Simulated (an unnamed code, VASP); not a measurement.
## TiS2 in two plane-wave programs

Wanted: the spread between two codes on one cell, functional and k mesh. The cell is taken from a series of runs on this material, whose earlier steps may have relaxed, scaled, displaced or heated it; both programs get it as it stands.

Main program and level: unnamed code; plane waves, with VASP 6.6.1 beside it; PBE with D3(BJ).

## (1) Starting point

The structure is trigonal, space group P-3m1 (No. 164). Conventional cell: a = 3.394 Å, b = 3.394 Å, c = 5.502 Å, α = 90.00°, β = 90.00°, γ = 120.00°. Nearest to S lie 3 Ti at 2.42 Å. Nearest to Ti lie 6 S at 2.42 Å. Farther neighbours and most contacts between anions are not listed.

Coordinates:

```cif
data_structure
_symmetry_space_group_name_H-M 'P-3m1'
_symmetry_Int_Tables_number 164
_cell_length_a 3.3942
_cell_length_b 3.3942
_cell_length_c 5.5020
_cell_angle_alpha 90.000
_cell_angle_beta 90.000
_cell_angle_gamma 120.000
_cell_volume 54.89
loop_
_atom_site_label
_atom_site_type_symbol
_atom_site_symmetry_multiplicity
_atom_site_Wyckoff_symbol
_atom_site_fract_x
_atom_site_fract_y
_atom_site_fract_z
_atom_site_occupancy
S1 S 2 d 0.33333 0.66667 0.25700 1
Ti1 Ti 1 a 0.00000 0.00000 0.00000 1
```

## (2) the unnamed code: zone-centre phonons, PBE with D3(BJ)

The unnamed code runs on its PAW soft_1 files.

Second derivatives magnify differences that forces hide, and they need a tight electronic threshold.

Input file input.yaml:

```yaml
crystal:
  lattice:
    - [3.3941637094, 0.0, 0.0]
    - [-1.6970818547, 2.939431997, 0.0]
    - [0.0, 0.0, 5.5020492817]
  atoms:
    - { symbol: S, position: [0.3333333333, 0.6666666667, 0.257001528] }
    - { symbol: S, position: [0.6666666667, 0.3333333333, 0.742998472] }
    - { symbol: Ti, position: [0.0, 0.0, 0.0] }
kpoints:
  mp_grid: { grid: [15, 15, 8] }
hamiltonian:
  xc: pbe
  dispersion: d3bj
  pseudopotentials: { kind: paw, paw: { folder: soft_1 } }
scf:
  occupations: { method: methfessel_paxton, width: 0.2 }
output:
  eigenvalues: true
phonons:
  method: dfpt
```

Launch:

```bash
$ dft run input.yaml --threads 4 --pin off --max-ram 10240MiB --backend cpu --events-out ev --progress --plain --runs-dir out
```

Numbers of over 12 decimals in the logs are rounded to 6 here.

The program printed:

```text
Engine: dft, x86_64-unknown-linux-gnu
Pseudopotentials: kind: paw
Pseudopotential: S, paw, valence charge 6, recommended cutoff 420 eV (normal), soft_1/S.paw
Pseudopotential: Ti, paw, valence charge 12, recommended cutoff 420 eV (normal), soft_1/Ti.paw
Functional definition: PBE
  parameter kappa = 0.804
  parameter beta = 0.066725
  exchange = pbe_x(kappa = kappa, mu = beta*pi^2/3)
  correlation = pbe_c(beta = beta)
Crystal: 3 atoms, lattice volume = 54.893 Å³
Basis set: ecut = 420 eV, 1099 PW (Γ), exchange–correlation on 48×48×80 points (8 copies of the dense FFT grid, shifted against one another)
Bands: 16, of which v1, the nominal top of the filled ones, is band 12 counted from 1 (11 counted from 0)
Symmetry: 12 space group operations
k-points: 488 of 1800 (irreducible under 2 space group operations, time reversal used)
Non-local potential: S, projectors of the file, l = 0: 2, l = 1: 2, l = 2: 1
Non-local potential: Ti, projectors of the file, l = 0: 3, l = 1: 2, l = 2: 3, l = 3: 1
PAW form: soft (Blöchl's): semilocal exchange-correlation on the pseudo side does not see the compensation charge
PAW one-centre angular grid: S, 110 points (default); XC on 64 Gauss nodes
PAW one-centre angular grid: Ti, 590 points (default); XC on 64 Gauss nodes
Initial density: superposition of atomic densities (chi_scale 0.1, normalization cell, long waves kept (reshape's long-wave potential 0.05 eV rms))
Initial wavefunctions: pseudopotential atomic-orbital guess
Functional: x = pbe(κ = 0.804, μ = 0.219515), c = pbe(β = 0.066725)
SCF iter   1: F=—  HF=-4310.421540 eV  |F-HF|=—  |Δ(HF+E_count)|=         —  Δρ=8.65e-2  dr2=1.26e1  ethr=3.10e-3  ⟨swp⟩=5.4  Hψ=41907  notcnv=0
preconditioner: auto → Kerker (q_TF=auto, 2.377 Å⁻¹)  [metal: Δε(μ)=0.011 eV  Ē_g=6.491 eV  σ=0.200 eV  W_gap=0.05  n_scr=10 (ndim 8)  ℏωp=20.0 eV  f_vac=0.000  D(μ)=1.43/eV (n_scr^D=8)]
SCF iter   2: F=—  HF=-4309.420568 eV  |F-HF|=—  |Δ(HF+E_count)|=    1.00e0  S|Δr|=    0.00e0  Δρ=4.48e-2  dr2=4.15e0  ethr=3.10e-3  ⟨swp⟩=2.6  Hψ=13666  notcnv=0
SCF iter   3: F=—  HF=-4308.852944 eV  |F-HF|=—  |Δ(HF+E_count)|=   5.68e-1  S|Δr|=    0.00e0  Δρ=9.23e-3  dr2=1.46e-1  ethr=3.10e-3  ⟨swp⟩=3.0  Hψ=13510  notcnv=0
SCF iter   4: F=—  HF=-4308.834669 eV  |F-HF|=—  |Δ(HF+E_count)|=   1.83e-2  S|Δr|=    0.00e0  Δρ=3.60e-3  dr2=1.19e-2  ethr=6.07e-4  ⟨swp⟩=1.5  Hψ=11576  notcnv=0
SCF iter   5: F=—  HF=-4308.836087 eV  |F-HF|=—  |Δ(HF+E_count)|=   1.42e-3  S|Δr|=    0.00e0  Δρ=1.42e-3  dr2=1.62e-3  ethr=4.96e-5  ⟨swp⟩=2.0  Hψ=10753  notcnv=0
SCF iter   6: F=—  HF=-4308.836612 eV  |F-HF|=—  |Δ(HF+E_count)|=   5.24e-4  S|Δr|=    0.00e0  Δρ=4.13e-4  dr2=1.26e-4  ethr=6.74e-6  ⟨swp⟩=2.0  Hψ=10693  notcnv=0
SCF iter   7: F=—  HF=-4308.836651 eV  |F-HF|=—  |Δ(HF+E_count)|=   3.86e-5  S|Δr|=    0.00e0  Δρ=9.11e-5  dr2=6.67e-6  ethr=5.24e-7  ⟨swp⟩=2.8  Hψ=14082  notcnv=0
SCF iter   8: F=—  HF=-4308.836655 eV  |F-HF|=—  |Δ(HF+E_count)|=   4.46e-6  S|Δr|=    0.00e0  Δρ=2.20e-5  dr2=3.35e-7  ethr=2.78e-8  ⟨swp⟩=2.1  Hψ=11183  notcnv=0
SCF iter   9: F=—  HF=-4308.836655 eV  |F-HF|=—  |Δ(HF+E_count)|=   3.18e-7  S|Δr|=    0.00e0  Δρ=7.93e-6  dr2=4.98e-8  ethr=1.39e-9  ⟨swp⟩=2.0  Hψ=11566  notcnv=0
SCF iter  10: F=—  HF=-4308.836655 eV  |F-HF|=—  |Δ(HF+E_count)|=   3.62e-9  S|Δr|=    0.00e0  Δρ=9.34e-7  dr2=4.91e-10  ethr=2.08e-10  ⟨swp⟩=2.1  Hψ=10570  notcnv=0
SCF iter  11: F=—  HF=-4308.836655 eV  |F-HF|=—  |Δ(HF+E_count)|=  5.77e-10  S|Δr|=    0.00e0  Δρ=2.81e-7  dr2=4.48e-11  ethr=2.05e-12  ⟨swp⟩=2.3  Hψ=14091  notcnv=0
SCF iter  12: F=-4308.836655 eV  HF=-4308.836655 eV  |F-HF|=1.82e-12  |Δ(HF+E_count)|=  5.82e-11  S|Δr|=    0.00e0  Δρ=6.79e-8  dr2=2.90e-12  ethr=1.00e-12  ⟨swp⟩=7.1  Hψ=36544  notcnv=0
the search or the solves at the SCF's close seem to have found levels that the self-consistency loop had missed (the run counts 9). By its estimate they hold under 1e-12 electrons; where the run keeps them, the occupations were computed again with them
SCF 1 converged in 12 iterations: F = -4308.836655 eV  dr2 = 2.90e-12
  greatest PAW one-centre occupation: 0.999 electrons in one spin orbital (limit 2), on the Ti atom at site 2 (counted from 0), in its partial waves of l = 0
DFPT response loops at Γ: preconditioner auto → Kerker (q_TF=auto, 2.377 Å⁻¹) (partly filled bands, converged f_vac=0.003); β = 1.00, the filter's whole step (`scf.mixing.beta` (0.50) is not read by the response loops under this deck's `scf.mixing.preconditioner`; to damp them name `kerker` or `kerker_dos`, under which they read `scf.mixing.beta`, and type it under 1.00, their step now; both keys bind the ground state too); Broyden in place of MSR1
SCF converged after 12 iterations
Stability not checked: this state was not tested for a lower state beside it, because cold or Methfessel-Paxton smearing, or corrected tetrahedra, fill the levels in a way that the test cannot read (fill_not_monotonic; see scf.lower_state_search)
Free energy (F): -4308.836655 eV
Harris-Foulkes:  -4308.836655 eV  (|F-HF|=1.82e-12)
Internal energy: -4308.839316 eV  (E = F + TS)
E sigma→0 (E₀):  -4308.837320 eV
Entropy (-TS):   0.002660 eV (0.887 meV/atom)
Fermi energy:    8.440460 eV
--- Per-component energies (eV) ---
  E_band       = -200.930438
  E_kinetic    = 491.055564
  E_local      = -1551.997458  (includes V_loc(G=0)·N_el)
  E_nonlocal   = 128.078553
  E_hartree    = 617.269508
  E_xc         = -294.712027
  E_vxc        = -311.870958  (∫ρ·V_xc dr)
  E_paw        = -2257.848176  (= ΣΔE_a)
  E_vpaw       = -190.735064  (= ΣTr[D̂ρ^β])
  E_aug_tail   = -0.000073  (compensation charges beyond the density's cutoff)
  E_ewald      = -1439.476268
  E_disp       = -1.208939  (pairwise vdW)
  E_smearing   = 0.002660  (= −TS)
  E_closure    = 0.000000  (closes the sum)
  Σ components = -4308.836655   (vs F -4308.836655, Δ=0.00e0)
--- Band table (eV; the first three rows and the last of 488) ---
  k-point 0: bands = [... 8 lower, 5.5636, 8.5040, 8.5040, 8.6281, 8.9152, 8.9152, 9.3451, 11.8481]
  k-point 1: bands = [... 8 lower, 5.5729, 8.1574, 8.4640, 8.4640, 8.9122, 8.9122, 9.5881, 11.9100]
  k-point 2: bands = [... 8 lower, 5.5959, 7.3079, 8.3717, 8.3717, 8.9032, 8.9032, 9.8351, 12.0594]
  k-point 487: bands = [... 8 lower, 5.0660, 5.3508, 5.8186, 6.6111, 9.3946, 10.0404, 10.2199, 11.3615]
--- Phonons (Γ-DFPT): 4 representative perturbations + reference, on 488 of 1800 k-points (Σ response iterations 12) ---
  k mesh reduced under 2 symmetry operations, with k and −k counted as one. Each operation leaves every solved perturbation unchanged. A smaller set is not used because it would not reduce the number of displacements times k-points to solve
  ASR residual: 2.467e-5 → 0.000e0 eV/Å²; symmetrization residual: 2.338e-6 eV/Å²
  pairwise dispersion correction: d3bj (s6 = 1.0, s8 = 0.7875, a1 = 0.4289, a2_bohr = 4.4407), with the weights of each atom's references fixed at the reference crystal's, and the forces and stress that the weights' published response gives there kept as a pressure on the atom's counted neighbours (hamiltonian.dispersion)
  ASR residual per site (eV/Å²): 2.47e-5 2.47e-5 7.00e-6
  Γ frequencies (cm⁻¹): 0.00 0.00 0.00 153.58 153.58 241.93 241.93 337.57 371.18
  non-analytic LO–TO correction: not included (Born effective charges unavailable; polar crystals: no LO–TO splitting at Γ)
```

Run time: 2.2 min. Hardware: 4 threads of Intel Xeon at 2.50GHz (Skylake/Cascade Lake), shared host; peak memory 1.5 GiB.

(Part 1 of 2 ends here.)

[Lines on the potential files, build, host, timing and source positions are cut from VASP's logs without a mark.]

[Logs are printed without paths, hosts, clocks, repeated set-up lines and the standing remarks that a program may print on its own settings, such as how far it seeks lower states.]

[Hosts, paths, dates, database ids (printed as entryN), source tags and the programs' standing remarks are cut or masked in the printed files.]

[VASP runs that did not converge can be left out without a line of their own.]
